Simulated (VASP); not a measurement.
# CuI (F-43m) in VASP: further runs

Aim: see how the results for CuI move with the level of theory and the settings. Levels: LDA, PBE. Tasks: dielectric tensor.

All numbers are computed with VASP 6.6.1; they aren't measurements. Logs are shortened: lines on timing, memory, paths and dates and some standing lists are left out, and cuts for length are marked.

### 1 The cell of the first run

It takes space group F-43m (No. 216, cubic). The conventional cell has a = 6.032 Å, b = 6.032 Å, c = 6.032 Å, α = 90.00°, β = 90.00°, γ = 90.00°. Within 3.4 Å of Cu (site symmetry -43m) lie 4 I at 2.61 Å. Within 3.4 Å of I (site symmetry -43m) lie 4 Cu at 2.61 Å.

### 2 Dielectric tensor, LDA

INCAR reads:

```
ALGO     = Normal         # electronic algorithm
EDIFF    = 1E-8           # SCF threshold, eV
ENCUT    = 520            # plane-wave cutoff, eV
ISIF     = 2              # what is computed and relaxed
ISMEAR   = 0              # smearing method
LASPH    = T              # aspherical terms in the spheres
LCHARG   = F              # write CHGCAR
LEPSILON = T              # dielectric tensor by DFPT
LREAL    = F              # projectors in reciprocal space
LWAVE    = F              # write WAVECAR
NELM     = 100            # most SCF steps
PREC     = Accurate       # precision mode
SIGMA    = 0.01           # smearing width, eV
```

KPOINTS reads:

```
k-points
0
Gamma
  8 8 8
```

POSCAR reads:

```
CuI
1.0
    0.0000000000      3.0160000000      3.0160000000
    3.0160000000      0.0000000000      3.0160000000
    3.0160000000      3.0160000000      0.0000000000
Cu I
1 1
Direct
    0.2500000000      0.2500000000      0.2500000000
    0.0000000000      0.0000000000      0.0000000000
```

Potentials or basis: VASP PAW LDA potentials, release 64 (Cu, I).

Started as:

```sh
> cat potpaw_LDA.64/Cu/POTCAR potpaw_LDA.64/I/POTCAR > POTCAR
> mpirun -np 1 vasp_std > vasp.out
```

OUTCAR:

```text
EDIFF = 1E-8
   ENCUT = 520
   ISIF = 2
   ISMEAR = 0
   LASPH = T
   LEPSILON = T
   LREAL = F
   NELM = 100
   PREC = Accurate

 ion  position               nearest neighbor table
   1  0.250  0.250  0.250-   2 2.61   2 2.61   2 2.61   2 2.61
   2  0.000  0.000  0.000-   1 2.61   1 2.61   1 2.61   1 2.61

  LATTYP: Found a face centered cubic cell.
 ALAT       =     6.0320000000

  Lattice vectors:

 A1 = (   0.0000000000,   3.0160000000,   3.0160000000)
 A2 = (   3.0160000000,   0.0000000000,   3.0160000000)
 A3 = (   3.0160000000,   3.0160000000,   0.0000000000)

Analysis of symmetry for initial positions (statically):
=====================================================================
 Subroutine PRICEL returns:
 Original cell was already a primitive cell.

 Routine SETGRP: Setting up the symmetry group for a
 face centered cubic supercell.

 Subroutine GETGRP returns: Found 24 space group operations
 (whereof 24 operations were pure point group operations)
 out of a pool of 48 trial point group operations.

The static configuration has the point symmetry T_d .

Analysis of symmetry for dynamics (positions and initial velocities):
=====================================================================
 Subroutine PRICEL returns:
 Original cell was already a primitive cell.

 Routine SETGRP: Setting up the symmetry group for a
 face centered cubic supercell.

 Subroutine GETGRP returns: Found 24 space group operations
 (whereof 24 operations were pure point group operations)
 out of a pool of 48 trial point group operations.

The dynamic configuration has the point symmetry T_d .

 Subroutine INISYM returns: Found 24 space group operations
 (whereof 24 operations are pure point group operations),
 and found     1 'primitive' translations

----------------------------------------------------------------------------------------

                                     Primitive cell

  volume of cell :      54.8686

  direct lattice vectors                    reciprocal lattice vectors
     0.000000000  3.016000000  3.016000000    -0.165782493  0.165782493  0.165782493
     3.016000000  0.000000000  3.016000000     0.165782493 -0.165782493  0.165782493
     3.016000000  3.016000000  0.000000000     0.165782493  0.165782493 -0.165782493

  length of vectors
     4.265268104  4.265268104  4.265268104     0.287143702  0.287143702  0.287143702

  position of ions in fractional coordinates (direct lattice)
     0.250000000  0.250000000  0.250000000
     0.000000000  0.000000000  0.000000000

  ion indices of the primitive-cell ions
   primitive index   ion index
                 1           1
                 2           2

----------------------------------------------------------------------------------------

 KPOINTS: k-points

Automatic generation of k-mesh.
 Grid dimensions read from file:
 generate k-points for:    8    8    8

 Generating k-lattice:

  Cartesian coordinates                     Fractional coordinates (reciprocal lattice)
    -0.020722812  0.020722812  0.020722812     0.125000000  0.000000000  0.000000000
     0.020722812 -0.020722812  0.020722812     0.000000000  0.125000000  0.000000000
     0.020722812  0.020722812 -0.020722812     0.000000000  0.000000000  0.125000000

  Length of vectors
     0.035892963  0.035892963  0.035892963

  Shift w.r.t. Gamma in fractional coordinates (k-lattice)
     0.000000000  0.000000000  0.000000000

 Subroutine IBZKPT returns following result:
 ===========================================

 Found     29 irreducible k-points:

 Following reciprocal coordinates:
            Coordinates               Weight
  0.000000  0.000000  0.000000      1.000000
[... 74 lines left out ...]
 Gauss-broadening in eV      SIGMA  =   0.01
  energy-cutoff  :      520.00
  volume of cell :       54.87
 maximum number of plane-waves:      1490
   NGX = 15   NGY = 15   NGZ = 15

--------------------------------------- Ionic step        1  -------------------------------------------

 number of electron      18.0000017 magnetization

 E-fermi :   4.4024     XC(G=0):  -9.3776

 val. band max:        4.3354686714   @ k =   0.0000   0.0000   0.0000
 cond. band min:       5.3729165456   @ k =   0.0000   0.0000   0.0000
 fundamental gap:      1.0374478742
 Fermi energy:         4.4023606731

 k-point     1 :       0.0000    0.0000    0.0000
  band No.  band energies     occupation
      1      -9.7290      2.00000
      2       0.6376      2.00000
      3       0.6376      2.00000
      4       0.6376      2.00000
      5       2.3524      2.00000
      6       2.3524      2.00000
      7       4.3355      2.00000
      8       4.3355      2.00000
      9       4.3355      2.00000
     10       5.3729      0.00000
     11       9.1868      0.00000
     12       9.1868      0.00000
     13       9.1868      0.00000
[... 354 lines left out ...]
  band No.  band energies     occupation
      1      -9.0553      2.00000
      2      -1.0479      2.00000
      3       0.1128      2.00000
      4       0.6348      2.00000
      5       2.2855      2.00000
      6       2.3631      2.00000
      7       2.4820      2.00000
      8       2.9367      2.00000
      9       3.2645      2.00000
     10       7.8098      0.00000
     11       8.9290      0.00000
     12      10.5441      0.00000
     13      11.7058      0.00000

 [... further k-points ...]

  FORCE on cell =-STRESS in cart. coord.  units (eV):
  Direction    XX          YY          ZZ          XY          YZ          ZX
  --------------------------------------------------------------------------------------
  -------------------------------------------------------------------------------------
  Total       -1.3045355     -1.3045355     -1.3045355      0.0000000     -0.0000000     -0.0000000
  in kB      -38.0927630    -38.0927630    -38.0927630      0.0000000     -0.0000000     -0.0000000
  external PRESSURE =     -38.0927630 kB  Pullay stress =       0.0000000 kB

 VOLUME and BASIS-vectors are now :
 -----------------------------------------------------------------------------
  energy-cutoff  :      520.00
  volume of cell :       54.87
      direct lattice vectors                 reciprocal lattice vectors
     0.000000000  3.016000000  3.016000000    -0.165782493  0.165782493  0.165782493
     3.016000000  0.000000000  3.016000000     0.165782493 -0.165782493  0.165782493
     3.016000000  3.016000000  0.000000000     0.165782493  0.165782493 -0.165782493

 POSITION                                       TOTAL-FORCE (eV/Angst)
 -----------------------------------------------------------------------------------
      1.50800      1.50800      1.50800         0.000000     -0.000000     -0.000000
      0.00000      0.00000      0.00000         0.000000      0.000000      0.000000
 -----------------------------------------------------------------------------------
    total drift:                               -0.000001     -0.000001     -0.000001

  FREE ENERGIE OF THE ION-ELECTRON SYSTEM (eV)
  ---------------------------------------------------
  free  energy   TOTEN  =        -6.9399754630 eV

  energy  without entropy=       -6.9399754630  energy(sigma->0) =       -6.93997546

 HEAD OF MICROSCOPIC STATIC DIELECTRIC TENSOR (INDEPENDENT PARTICLE, excluding Hartree and local field effects)
 ------------------------------------------------------
           7.360440     0.000000     0.000000
           0.000000     7.360440     0.000000
           0.000000     0.000000     7.360440
 ------------------------------------------------------

 Free energy of the ion-electron system (eV)
  ---------------------------------------------------
  ---------------------------------------------------
  free energy    TOTEN  =        -0.93859226 eV

  energy without entropy =       -0.93859226

------------------------ aborting loop because EDIFF is reached ----------------------------------------

--------------------------------------- Ionic step        2  -------------------------------------------

------------------------ aborting loop because EDIFF is reached ----------------------------------------

--------------------------------------- Ionic step        3  -------------------------------------------

 Free energy of the ion-electron system (eV)
  ---------------------------------------------------
  ---------------------------------------------------
  free energy    TOTEN  =        -0.93859580 eV

  energy without entropy =       -0.93859580

------------------------ aborting loop because EDIFF is reached ----------------------------------------

 PIEZOELECTRIC TENSOR FIELD DIRECTION 3  (e Angst)
 -----------------------------------------------------------------------------
    -0.00371  1.17192  0.00000           (  0.00000 -0.09715  0.00000)
     1.17192 -0.00371  0.00000           ( -0.09715  0.00000  0.00000)
     0.00000  0.00000  0.00251           (  0.00000  0.00000 -0.00001)

 PIEZOELECTRIC TENSOR FIELD DIRECTION 3  (C/m^2)
 -----------------------------------------------------------------------------
    -0.00108  0.34220  0.00000
     0.34220 -0.00108  0.00000
     0.00000  0.00000  0.00073

 MACROSCOPIC STATIC DIELECTRIC TENSOR (including local field effects in DFT)
 ------------------------------------------------------
           6.913221     0.000000     0.000000
           0.000000     6.913221    -0.000000
          -0.000000     0.000000     6.913221
 ------------------------------------------------------

 PIEZOELECTRIC TENSOR (including local field effects)  for field in x, y, z        (e  Angst)
          XX          YY          ZZ          XY          YZ          ZX
  --------------------------------------------------------------------------------
  x    -0.00000     0.00000    -0.00000     0.00000     1.20899     0.00000
  y     0.00000    -0.00000    -0.00000     0.00000     0.00000     1.20899
  z     0.00000     0.00000    -0.00000     1.20899     0.00000     0.00000

 PIEZOELECTRIC TENSOR (including local field effects)  for field in x, y, z        (C/m^2)
          XX          YY          ZZ          XY          YZ          ZX
  --------------------------------------------------------------------------------
  x    -0.00000     0.00000    -0.00000     0.00000     0.35303     0.00000
  y     0.00000    -0.00000    -0.00000     0.00000     0.00000     0.35303
  z     0.00000     0.00000    -0.00000     0.35303     0.00000     0.00000

 BORN EFFECTIVE CHARGES (including local field effects) (in |e|, cummulative output)
 ---------------------------------------------------------------------------------
 ion    1
    1     1.12505    -0.00000    -0.00000
    2     0.00000     1.12505     0.00000
    3    -0.00000     0.00000     1.12505
 ion    2
    1    -1.12505     0.00000     0.00000
    2    -0.00000    -1.12505    -0.00000
    3     0.00000    -0.00000    -1.12505
```

Wall time 2.4 min (1 thread of Intel Xeon 6975P-C (Granite Rapids), shared host); peak memory 0.31 GiB.

What came out:

```
Band gap on the k mesh                  : 1.04 eV
Electronic dielectric tensor (diagonal) : 6.91
Born charges (mean of the diagonal)     : Cu +1.13; I -1.13 e
```

Electronic dielectric tensor:
```
6.91 0.00 0.00
0.00 6.91 0.00
0.00 0.00 6.91
```

Born effective charge tensors (e):
atom 1, Cu
```
1.13 0.00 0.00
0.00 1.13 0.00
0.00 0.00 1.13
```
atom 2, I
```
-1.13  0.00  0.00
 0.00 -1.13  0.00
 0.00  0.00 -1.13
```

Caveat: spin-orbit coupling is left out, which moves the levels of the heavy elements.

### 3 Dielectric tensor, PBE

INCAR reads:

```
SYSTEM = CuI
PREC = Accurate ; ENCUT = 520
EDIFF = 1E-8 ; ISMEAR = 0
SIGMA = 0.01 ; LREAL = .False.
LASPH = .True. ; NELM = 80
ALGO = Normal ; ISIF = 2
LWAVE = .False. ; LCHARG = .False.
GGA = PE ; LEPSILON = .True.
```

KPOINTS reads:

```
Automatic mesh
0
Gamma
  8 8 8
  0 0 0
```

POSCAR is that of step 2.

Potentials or basis: VASP PAW PBE potentials, release 64 (Cu, I).

Started as:

```sh
> cat potpaw_PBE.64/Cu/POTCAR potpaw_PBE.64/I/POTCAR > POTCAR
> mpirun -np 1 vasp_std > vasp.out
```

OUTCAR:

```text
SYSTEM = CuI
   PREC = Accurate
   ENCUT = 520
   EDIFF = 1E-8
   ISMEAR = 0
   LREAL = .False.
   LASPH = .True.
   NELM = 80
   ISIF = 2
   GGA = PE
   LEPSILON = .True.

 ion  position               nearest neighbor table
   1  0.250  0.250  0.250-   2 2.61   2 2.61   2 2.61   2 2.61
   2  0.000  0.000  0.000-   1 2.61   1 2.61   1 2.61   1 2.61

  LATTYP: Found a face centered cubic cell.
 ALAT       =     6.0320000000

  Lattice vectors:

 A1 = (   0.0000000000,   3.0160000000,   3.0160000000)
 A2 = (   3.0160000000,   0.0000000000,   3.0160000000)
 A3 = (   3.0160000000,   3.0160000000,   0.0000000000)

Analysis of symmetry for initial positions (statically):
=====================================================================
 Subroutine PRICEL returns:
 Original cell was already a primitive cell.

 Routine SETGRP: Setting up the symmetry group for a
 face centered cubic supercell.

 Subroutine GETGRP returns: Found 24 space group operations
 (whereof 24 operations were pure point group operations)
 out of a pool of 48 trial point group operations.

The static configuration has the point symmetry T_d .

Analysis of symmetry for dynamics (positions and initial velocities):
=====================================================================
 Subroutine PRICEL returns:
 Original cell was already a primitive cell.

 Routine SETGRP: Setting up the symmetry group for a
 face centered cubic supercell.

 Subroutine GETGRP returns: Found 24 space group operations
 (whereof 24 operations were pure point group operations)
[... 563 lines left out ...]
  free  energy   TOTEN  =        -5.5582652589 eV

  energy  without entropy=       -5.5582652589  energy(sigma->0) =       -5.55826526

 HEAD OF MICROSCOPIC STATIC DIELECTRIC TENSOR (INDEPENDENT PARTICLE, excluding Hartree and local field effects)
 ------------------------------------------------------
           6.906802    -0.000000    -0.000000
          -0.000000     6.906802    -0.000000
           0.000000     0.000000     6.906802
 ------------------------------------------------------

 Free energy of the ion-electron system (eV)
  ---------------------------------------------------
  ---------------------------------------------------
  free energy    TOTEN  =        -0.90281561 eV

  energy without entropy =       -0.90281561

------------------------ aborting loop because EDIFF is reached ----------------------------------------

--------------------------------------- Ionic step        2  -------------------------------------------

------------------------ aborting loop because EDIFF is reached ----------------------------------------

--------------------------------------- Ionic step        3  -------------------------------------------

 Free energy of the ion-electron system (eV)
  ---------------------------------------------------
  ---------------------------------------------------
  free energy    TOTEN  =        -0.90281606 eV

  energy without entropy =       -0.90281606

------------------------ aborting loop because EDIFF is reached ----------------------------------------

 PIEZOELECTRIC TENSOR FIELD DIRECTION 3  (e Angst)
 -----------------------------------------------------------------------------
    -0.00356  1.12035  0.00000           (  0.00000 -0.09673  0.00000)
     1.12035 -0.00356  0.00000           ( -0.09673  0.00000  0.00000)
     0.00000  0.00000  0.00217           (  0.00000  0.00000 -0.00001)

 PIEZOELECTRIC TENSOR FIELD DIRECTION 3  (C/m^2)
 -----------------------------------------------------------------------------
    -0.00104  0.32714  0.00000
     0.32714 -0.00104  0.00000
     0.00000  0.00000  0.00063

 MACROSCOPIC STATIC DIELECTRIC TENSOR (including local field effects in DFT)
 ------------------------------------------------------
           6.558999     0.000000    -0.000000
           0.000000     6.558999    -0.000000
          -0.000000     0.000000     6.558999
 ------------------------------------------------------

 PIEZOELECTRIC TENSOR (including local field effects)  for field in x, y, z        (e  Angst)
          XX          YY          ZZ          XY          YZ          ZX
  --------------------------------------------------------------------------------
  x     0.00000    -0.00000    -0.00000     0.00000     1.15730    -0.00000
  y     0.00000    -0.00000     0.00000     0.00000     0.00000     1.15730
  z    -0.00000    -0.00000     0.00000     1.15730     0.00000     0.00000

 PIEZOELECTRIC TENSOR (including local field effects)  for field in x, y, z        (C/m^2)
          XX          YY          ZZ          XY          YZ          ZX
  --------------------------------------------------------------------------------
  x     0.00000    -0.00000    -0.00000     0.00000     0.33793    -0.00000
  y     0.00000    -0.00000     0.00000     0.00000     0.00000     0.33793
  z    -0.00000    -0.00000     0.00000     0.33793     0.00000     0.00000

 BORN EFFECTIVE CHARGES (including local field effects) (in |e|, cummulative output)
 ---------------------------------------------------------------------------------
 ion    1
    1     1.09971     0.00000     0.00000
    2     0.00000     1.09971     0.00000
    3    -0.00000    -0.00000     1.09971
 ion    2
    1    -1.09971     0.00000    -0.00000
    2     0.00000    -1.09971     0.00000
    3     0.00000     0.00000    -1.09971
```

OSZICAR:

```text
N       E                     dE             d eps       ncg     rms          rms(c)
DAV:   1     0.981540670633E+02    0.98154E+02   -0.76629E+03   754   0.148E+03
DAV:   2     0.177854939802E+01   -0.96376E+02   -0.90276E+02   759   0.264E+02
[... 11 lines left out ...]
RMM:  10    -0.902809547148E+00    0.12880E-03    0.82275E-07  4172   0.121E-02    0.105E-03
RMM:  11    -0.902807194588E+00    0.23526E-05    0.33340E-07  4196   0.409E-03    0.112E-03
RMM:  12    -0.902814984244E+00   -0.77897E-05   -0.40408E-07  4179   0.176E-03    0.939E-05
RMM:  13    -0.902814850428E+00    0.13382E-06   -0.14696E-07  4462   0.613E-04    0.185E-04
RMM:  14    -0.902816597396E+00   -0.17470E-05    0.39473E-08  3752   0.193E-04    0.131E-04
RMM:  15    -0.902816099906E+00    0.49749E-06   -0.74921E-09  2890   0.936E-05    0.215E-05
RMM:  16    -0.902816007036E+00    0.92870E-07    0.27941E-08  1907   0.584E-05    0.102E-05
RMM:  17    -0.902816063232E+00   -0.56196E-07    0.34672E-08  1522   0.513E-05    0.341E-06
```

It took 2.3 min on 1 thread of Intel Xeon 6975P-C (Granite Rapids), shared host; peak memory 0.34 GiB.

Results:

* Band gap on the k mesh: 1.18 eV
* Electronic dielectric tensor (diagonal): 6.56
* Born charges (mean of the diagonal): Cu +1.10; I -1.10 e

Levels at points of the mesh, in eV from the valence-band top:
```tsv
k point	band 6	band 7	band 8	band 9	band 10	band 11	band 12	band 13
(0.00, 0.00, 0.00)	-1.91	0.00	0.00	0.00	1.18	4.86	4.86	4.86
(0.50, 0.00, 0.00)	-1.89	-1.84	-0.73	-0.73	2.17	5.40	5.40	7.43
(0.50, 0.50, 0.00)	-1.85	-1.83	-1.55	-1.55	2.69	2.90	9.30	9.84
```

Electronic dielectric tensor:
```
6.56 0.00 0.00
0.00 6.56 0.00
0.00 0.00 6.56
```

Born effective charge tensors (e):
atom 1, Cu
```
1.10 0.00 0.00
0.00 1.10 0.00
0.00 0.00 1.10
```
atom 2, I
```
-1.10  0.00  0.00
 0.00 -1.10  0.00
 0.00  0.00 -1.10
```

Caveat: spin-orbit coupling is left out, which moves the levels of the heavy elements. PBE gaps usually lie below the measured ones, often by a third to a half.
